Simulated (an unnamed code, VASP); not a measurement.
# In3Te4: VASP beside the unnamed code, part 2 of 2

One calculation is typed for both programs; each brings its own data sets and cutoff. How far apart do they land?

VASP 6.6.1 and the unnamed code.

So far. Step 4 (Comparison): The forces differ by 27 meV/Å r.m.s., which is 29.9 % of the r.m.s. force of 0.09 eV/Å (both taken over all components).

## 5. Looking for the cause

The difference is large enough to ask for its cause, so further runs change the set-up of one program at a time, as the table lists.

```csv
run,r.m.s. force difference (meV/Å)
as above,27
"cores kept as stored, as VASP does, whose cores stay as stored",27
The unnamed code's larger PAW set (cutoff 620 eV),27
norm-conserving potentials (cutoff 1120 eV),24
```

Wall times of the further runs, in the table's order: the unnamed code 11 s, the unnamed code 44 s and the unnamed code 78 s, on 4 threads of Arm Neoverse V2, shared host.

## 6. VASP: single point, LDA

With cell and atoms fixed, the geometry can't cause a difference; cores, projectors, grids and the points listed under the comparison can.

INCAR

```
SYSTEM = In3Te4
PREC = Normal
ENCUT = 350
EDIFF = 1E-06
NELM = 120
ISMEAR = 0
SIGMA = 0.05
LREAL = .FALSE.
ALGO = Normal
GGA = CA
NBANDS = 23
LORBIT = 11
LWAVE = .FALSE.
LCHARG = .FALSE.
KPAR = 4
IDIPOL = 3
LDIPOL = .TRUE.
DIPOL = 0.5 0.5 0.5
LVHAR = .TRUE.
LVACPOTAV = .TRUE.
```

POSCAR

```
In3Te4
1.0
    4.3405758950      0.0000000000      0.0000000000
   -2.1702879470      3.7590489920      0.0000000000
    0.0000000000      0.0000000000     25.6978597092
Te In
4 3
Direct
    0.6666666670      0.3333333330      0.7081469010
    0.3333333330      0.6666666670      0.5690649370
    0.0000000000      0.0000000000      0.4309350630
    0.6666666670      0.3333333330      0.2918530990
    0.0000000000      0.0000000000      0.6508141500
    0.6666666670      0.3333333330      0.5000000000
    0.3333333330      0.6666666670      0.3491858500
```

KPOINTS

```
Automatic mesh
0
Gamma
9 9 1
0 0 0
```

PAW data sets: Te and In (PBE family, release 64).

Run with:

```
> mpirun -np 4 vasp_std
```

Numbers of over 12 decimals in the logs are rounded to 6 here.

Output:

```text
[banner, memory and clock lines left out]
running    4 mpi-ranks, on    1 nodes
[...]
[... a notice as in an earlier step ...]

 LDA part: xc-table for (Slater(with rela. corr.)+CA(PZ))
 , standard interpolation
 POSCAR, INCAR and KPOINTS ok, starting setup
[...]
entering main loop
       N       E                     dE             d eps       ncg     rms          rms(c)
DAV:   1     0.162434192241E+03    0.16243E+03   -0.81098E+03   552   0.750E+02
DAV:   2    -0.831396753026E+01   -0.17075E+03   -0.16457E+03   783   0.148E+02
DAV:   3    -0.260169034023E+02   -0.17703E+02   -0.17517E+02   692   0.524E+01
DAV:   4    -0.268180117096E+02   -0.80111E+00   -0.80003E+00   834   0.128E+01
[...]
DAV:  22    -0.264057529463E+02   -0.23602E-05   -0.18999E-07   416   0.205E-03    0.477E-03
DAV:  23    -0.264057545501E+02   -0.16038E-05   -0.51709E-08   402   0.864E-04    0.281E-03
DAV:  24    -0.264057547760E+02   -0.22591E-06   -0.12567E-08   318   0.456E-04
 [... a notice as in an earlier step ...]

   1 F= -.26405755E+02 E0= -.26403666E+02  d E =-.417849E-02
```

OUTCAR, selected parts (step 6):

```text
  Total       -5.1678140     -5.1678140     -4.1990311     -0.0000000      0.0000000      0.0000000
  in kB      -19.7467287    -19.7467287    -16.0449134     -0.0000000      0.0000000      0.0000000
  external PRESSURE =     -18.5127902 kB  Pullay stress =       0.0000000 kB

 POSITION                                       TOTAL-FORCE (eV/Angst)
 -----------------------------------------------------------------------------------
      2.17029      1.25302     18.19786         0.000000     -0.000000     -0.434587
     -0.00000      2.50603     14.62375        -0.000000     -0.000000     -0.069749
      0.00000      0.00000     11.07411         0.000000      0.000000      0.069749
      2.17029      1.25302      7.50000        -0.000000      0.000000      0.434587
      0.00000      0.00000     16.72453         0.000000     -0.000000      0.092403
      2.17029      1.25302     12.84893         0.000000      0.000000      0.000000
     -0.00000      2.50603      8.97333        -0.000000      0.000000     -0.092403
 -----------------------------------------------------------------------------------
    total drift:                               -0.000001      0.000001     -0.000045

  FREE ENERGIE OF THE ION-ELECTRON SYSTEM (eV)
  ---------------------------------------------------
  free  energy   TOTEN  =       -26.4057547760 eV

  energy  without entropy=      -26.4015762861  energy(sigma->0) =      -26.40366553

[... 1 part as in an earlier step ...]

[... 2 further parts left out ...]
[key lines of the parts left out:]
E-fermi :   0.0250
```

## 7. The unnamed code: single point, LDA

The same cell, functional (in two slightly different forms), mesh and smearing now go to the unnamed code, which takes its cutoff from its data sets.

input.yaml

```yaml
crystal:
  lattice:
    - [4.340575895, 0.0, 0.0]
    - [-2.170287947, 3.759048992, 0.0]
    - [0.0, 0.0, 25.6978597092]
  atoms:
    - { symbol: Te, position: [0.666666667, 0.333333333, 0.708146901] }
    - { symbol: Te, position: [0.333333333, 0.666666667, 0.569064937] }
    - { symbol: Te, position: [0.0, 0.0, 0.430935063] }
    - { symbol: Te, position: [0.666666667, 0.333333333, 0.291853099] }
    - { symbol: In, position: [0.0, 0.0, 0.65081415] }
    - { symbol: In, position: [0.666666667, 0.333333333, 0.5] }
    - { symbol: In, position: [0.333333333, 0.666666667, 0.34918585] }
hamiltonian:
  xc: lda
  pseudopotentials: { kind: paw }
kpoints:
  mp_grid: { grid: [9, 9, 1] }
scf:
  occupations: { method: gaussian, width: 0.05 }
  n_extra_bands: 5
efield:
  axis: 3
  dipole_correction: true
  ramp_width: 0.04
output:
  forces: true
  eigenvalues: true
  write_density: true
  write_potential: true
  elf: true
  volumetric_format: npy
```

Run with:

```
> dft run input.yaml --threads 4 --pin off --max-ram 9216MiB --backend cpu --events-out ev --progress --plain --runs-dir out
```

Output:

```text
[...]
Crystal: 7 atoms, lattice volume = 419.298 Å³
Basis set: ecut = 420 eV, 8215 PW (Γ)
Bands: 57, of which v1, the nominal top of the filled ones, is band 52 counted from 1 (51 counted from 0)
Symmetry: 6 space group operations
k-points: 12 of 81 (time reversal used)
[...]
k-point 0: bands = [... 48 lower, 1.2359, 1.2616, 1.2616, 1.9176, 2.8175, 3.3296, 3.7758, 4.7890, ... 1 higher]
  k-point 1: bands = [... 48 lower, 0.8294, 1.1589, 1.3031, 2.5246, 3.0871, 3.3031, 4.3084, 4.8075, ... 1 higher]
  k-point 2: bands = [... 48 lower, 0.8643, 0.9015, 1.2681, 2.0059, 2.9041, 3.2485, 4.6076, 5.3376, ... 1 higher]
  k-point 11: bands = [... 48 lower, 0.1936, 0.1936, 0.3863, 2.4191, 2.4191, 2.4980, 5.3638, 5.3638, ... 1 higher]
[key lines of the parts left out:]
SCF converged after 8 iterations
Free energy (F): -43681.693811 eV
Fermi energy:    1.884001 eV
Dipole field:    D = -0.000002 V/Å  (p = -0.000004 e·Å, saw-weighted, corrected)
Work function:   Φ+ = 5.2104 eV   Φ− = 5.2103 eV
```

Elapsed: 11 s, on 4 threads of Arm Neoverse V2, shared host; peak memory 0.91 GiB.

## 8. Comparison

What differs besides the data sets and the points named for the pairs above, as far as they apply: the two LDA forms differ slightly. Total energies have different zeros and are not compared.

Both answers:

```csv
quantity,unnamed code,VASP,difference
"work function, lower of the two faces (eV)",5.21,5.20,+0.01
"work function, higher of the two faces (eV)",5.21,5.20,+0.01
```

Forces (eV/Å; atoms numbered as in POSCAR):

```csv
atom,"unnamed code x, y, z","VASP x, y, z"
Te1,"0.000, 0.000, -0.540","0.000, 0.000, -0.435"
Te2,"0.000, 0.000, -0.100","0.000, 0.000, -0.070"
Te3,"0.000, 0.000, 0.100","0.000, 0.000, 0.070"
Te4,"0.000, 0.000, 0.540","0.000, 0.000, 0.435"
In5,"0.000, 0.000, 0.168","0.000, 0.000, 0.092"
In6,"0.000, 0.000, 0.000","0.000, 0.000, 0.000"
In7,"0.000, 0.000, -0.168","0.000, 0.000, -0.092"
```

The forces differ by 41 meV/Å r.m.s., which is 29.7 % of the r.m.s. force of 0.14 eV/Å (both taken over all components).

## 9. What moves the difference

The difference is large enough to ask for its cause, so further runs change the set-up of one program at a time, as the table lists.

```csv
run,r.m.s. force difference (meV/Å)
as above,41
"cores kept as stored, as VASP does, whose cores stay as stored",41
The unnamed code's larger PAW set (cutoff 620 eV),41
norm-conserving potentials (cutoff 1120 eV),44
```

Wall times of the further runs, in the table's order: the unnamed code 12 s, the unnamed code 30 s and the unnamed code 33 s, on 4 threads of Arm Neoverse V2, shared host.

## 10. The unnamed code: single point, PBEsol, spin-orbit coupling

With cell and atoms fixed, the geometry can't cause a difference; cores, projectors, grids and the points listed under the comparison can.

input.yaml: that of step 7 with these lines changed.

```diff
@@ -14,4 +14,7 @@
 hamiltonian:
-  xc: lda
-  pseudopotentials: { kind: paw }
+  xc: pbesol
+  pseudopotentials: { kind: paw_fr }
+magnetization:
+  noncollinear: true
+  spin_orbit: true
 kpoints:
@@ -20,3 +23,3 @@
   occupations: { method: gaussian, width: 0.05 }
-  n_extra_bands: 5
+  n_extra_bands: 10
 efield:
@@ -28,5 +31 @@
   eigenvalues: true
-  write_density: true
-  write_potential: true
-  elf: true
-  volumetric_format: npy
```

Output:

```text
[...]
non-collinear run that drives no moment, with spin-orbit: no starting moment large enough to seed its density (crystal.atoms[].spin), no starting occupations that ask for one, no magnetisation constraint and no magnetic field, so the semilocal B_xc is pinned to zero
Crystal: 7 atoms, lattice volume = 419.298 Å³
[...]
k-point 1: bands = [... 99 lower, 1.4363, 1.5166, 1.5166, 2.8217, 2.8217, 3.3231, 3.3231, 3.5893, ... 6 higher]
  k-point 2: bands = [... 99 lower, 1.2437, 1.4949, 1.4949, 2.2361, 2.2361, 3.1430, 3.1430, 3.5373, ... 6 higher]
  k-point 11: bands = [... 99 lower, 0.4520, 0.5945, 0.5945, 2.5957, 2.5957, 2.6877, 2.6877, 2.7305, ... 6 higher]
[key lines of the parts left out:]
SCF converged after 9 iterations
Magnetization: |M| = 0.0000 μB,  M = (+0.0000, +0.0000, +0.0000) μB
Free energy (F): -44200.198552 eV
Fermi energy:    2.106979 eV
Dipole field:    D = 0.000000 V/Å  (p = 0.000001 e·Å, saw-weighted, corrected)
Work function:   Φ+ = 4.9791 eV   Φ− = 4.9791 eV
```

The job ended after 77 s (4 threads; peak memory 3.9 GiB).

## 11. VASP: single point, PBEsol, spin-orbit coupling

The same cell, functional, mesh and smearing now go to VASP, with its own data sets and cutoff.

INCAR: that of step 6 with these lines changed.

```diff
@@ -9,4 +9,9 @@
 ALGO = Normal
-GGA = CA
-NBANDS = 23
+GGA = PS
+LNONCOLLINEAR = .TRUE.
+MAGMOM = 0 0 0 0 0 0 0 0 0 0 0 0 0 0 0 0 0 0 0 0 0
+NBANDS = 46
+GGA_COMPAT = .FALSE.
+LASPH = .TRUE.
+LSORBIT = .TRUE.
 LORBIT = 11
```

POSCAR is that of step 6.

KPOINTS is that of step 6.

Run with:

```
> mpirun -np 4 vasp_ncl
```

Output:

```text
[banner, memory and clock lines left out]
running    4 mpi-ranks, on    1 nodes
[...]
[... a notice as in an earlier step ...]

 LDA part: xc-table for (Slater+PW92), standard interpolation
 POSCAR, INCAR and KPOINTS ok, starting setup
[...]
entering main loop
       N       E                     dE             d eps       ncg     rms          rms(c)
DAV:   1     0.165500460475E+03    0.16550E+03   -0.82611E+03  1104   0.765E+02
DAV:   2    -0.450528532642E+01   -0.17001E+03   -0.16506E+03  1514   0.150E+02
DAV:   3    -0.245512268321E+02   -0.20046E+02   -0.19754E+02  1354   0.549E+01
DAV:   4    -0.255653136108E+02   -0.10141E+01   -0.10107E+01  1504   0.141E+01
[...]
DAV:  23    -0.251957572412E+02   -0.29851E-05   -0.30327E-08   734   0.503E-04    0.530E-04
DAV:  24    -0.251957610500E+02   -0.38088E-05   -0.97793E-08   800   0.729E-04    0.136E-04
DAV:  25    -0.251957615103E+02   -0.46032E-06   -0.16382E-08   706   0.335E-04
 [... a notice as in an earlier step ...]

   1 F= -.25195762E+02 E0= -.25193613E+02  d E =-.429754E-02  mag=     0.0000    -0.0000     0.0000
```

From OUTCAR (step 11):

```text
  Total       -3.4848892     -3.4848892     -2.7582785     -0.0000000      0.0000000      0.0000000
  in kB      -13.3161066    -13.3161066    -10.5396553     -0.0000000      0.0000000      0.0000000
  external PRESSURE =     -12.3906228 kB  Pullay stress =       0.0000000 kB

 POSITION                                       TOTAL-FORCE (eV/Angst)
 -----------------------------------------------------------------------------------
      2.17029      1.25302     18.19786         0.000000      0.000000     -0.267202
     -0.00000      2.50603     14.62375         0.000000     -0.000000     -0.038607
      0.00000      0.00000     11.07411        -0.000000      0.000000      0.038607
      2.17029      1.25302      7.50000        -0.000000      0.000000      0.267202
      0.00000      0.00000     16.72453        -0.000000      0.000000      0.032848
      2.17029      1.25302     12.84893         0.000000      0.000000     -0.000000
     -0.00000      2.50603      8.97333         0.000000      0.000000     -0.032848
 -----------------------------------------------------------------------------------
    total drift:                               -0.000001      0.000001     -0.000019

  FREE ENERGIE OF THE ION-ELECTRON SYSTEM (eV)
  ---------------------------------------------------
  free  energy   TOTEN  =       -25.1957615103 eV

  energy  without entropy=      -25.1914639742  energy(sigma->0) =      -25.19361274

 magnetization (x)
# of ion       s       p       d       tot
------------------------------------------
    1        0.000  -0.000  -0.000  -0.000
    2        0.000   0.000   0.000   0.000
    3        0.000   0.000   0.000   0.000
    4        0.000  -0.000  -0.000  -0.000
    5       -0.000  -0.000   0.000  -0.000
    6        0.000   0.000  -0.000  -0.000
    7       -0.000  -0.000   0.000  -0.000
--------------------------------------------------
tot         -0.000  -0.000   0.000  -0.000

 magnetization (y)
# of ion       s       p       d       tot
------------------------------------------
    1        0.000  -0.000   0.000  -0.000
    2       -0.000   0.000   0.000  -0.000
    3       -0.000   0.000   0.000  -0.000
    4        0.000   0.000   0.000   0.000
    5        0.000   0.000  -0.000   0.000
    6       -0.000  -0.000   0.000  -0.000
    7        0.000   0.000  -0.000   0.000
--------------------------------------------------
tot          0.000  -0.000  -0.000   0.000

 magnetization (z)
# of ion       s       p       d       tot
------------------------------------------
    1        0.000   0.000   0.000   0.000
    2        0.000  -0.000   0.000  -0.000
    3        0.000  -0.000  -0.000  -0.000
    4        0.000   0.000   0.000   0.000
    5        0.000   0.000  -0.000   0.000
    6        0.000   0.000   0.000   0.000
    7        0.000   0.000  -0.000   0.000
--------------------------------------------------
tot          0.000  -0.000  -0.000   0.000

[... 1 part as in an earlier step ...]

[... 2 further parts left out ...]
[key lines of the parts left out:]
E-fermi :   0.2254
```

## 12. Differences

What differs besides the data sets and the points named for the pairs above, as far as they apply: spin-orbit coupling enters by fully relativistic files in the unnamed code and inside the spheres in VASP; the data sets hold 103 valence electrons in the unnamed code (fully relativistic PAW (standard-fr) files) and 33 in VASP. Total energies have different zeros and are not compared.

Both answers:

```csv
quantity,unnamed code,VASP,difference
"work function, lower of the two faces (eV)",4.98,4.98,0.00
"work function, higher of the two faces (eV)",4.98,4.98,0.00
```

Forces (eV/Å; atoms numbered as in POSCAR):

```csv
atom,"unnamed code x, y, z","VASP x, y, z"
Te1,"0.000, 0.000, -0.333","0.000, 0.000, -0.267"
Te2,"0.000, 0.000, -0.059","0.000, 0.000, -0.039"
Te3,"0.000, 0.000, 0.059","0.000, 0.000, 0.039"
Te4,"0.000, 0.000, 0.333","0.000, 0.000, 0.267"
In5,"0.000, 0.000, 0.093","0.000, 0.000, 0.033"
In6,"0.000, 0.000, 0.000","0.000, 0.000, 0.000"
In7,"0.000, 0.000, -0.093","0.000, 0.000, -0.033"
```

The forces differ by 28 meV/Å r.m.s., which is 33.6 % of the r.m.s. force of 0.08 eV/Å (both taken over all components).

## 13. Further runs

The difference is large enough to ask for its cause, so further runs change the set-up of one program at a time, as the table lists.

```csv
run,r.m.s. force difference (meV/Å)
as above,28
"cores kept as stored, as VASP does, whose cores stay as stored",28
The unnamed code's larger PAW set (cutoff 620 eV),28
norm-conserving potentials (cutoff 1088 eV),22
```

Wall times of the further runs, in the table's order: the unnamed code 1.8 min, the unnamed code 3.6 min and the unnamed code 4.8 min, on 4 threads of Arm Neoverse V2, shared host.

## 14. Outcome

- r.m.s. force difference (single point, PBEsol): 27 meV/Å
- r.m.s. force difference (single point, LDA): 41 meV/Å
- r.m.s. force difference (single point, PBEsol, spin-orbit coupling): 28 meV/Å

In words: The r.m.s. force difference is 41 meV/Å (single point, LDA), beyond the 12 meV/Å picked in this series as the mark of a large difference. For single point, PBEsol: no further run halves the r.m.s. force difference; only the unnamed code's side was varied, and the unnamed code's runs with other potentials lie closer to each other than to VASP, which for this quantity points to VASP's side; this was not tested here. For single point, LDA: no further run halves the r.m.s. force difference; only the unnamed code's side was varied, and the unnamed code's runs with other potentials lie closer to each other than to VASP, which for this quantity points to VASP's side; this was not tested here. For single point, PBEsol, spin-orbit coupling: no further run halves the r.m.s. force difference; only the unnamed code's side was varied, and the unnamed code's runs with other potentials lie closer to each other than to VASP, which for this quantity points to VASP's side; this was not tested here. 4 further runs on this material are not shown. Differences of this kind measure data sets and numerical settings, not the functional's error against experiment.

[Lines on the potential files, build, host, timing and source positions are cut from VASP's logs without a mark.]

[Logs are printed without paths, hosts, clocks, repeated set-up lines and the standing remarks that a program may print on its own settings, such as how far it seeks lower states.]

[Hosts, paths, dates, database ids (printed as entryN), source tags and the programs' standing remarks are cut or masked in the printed files.]
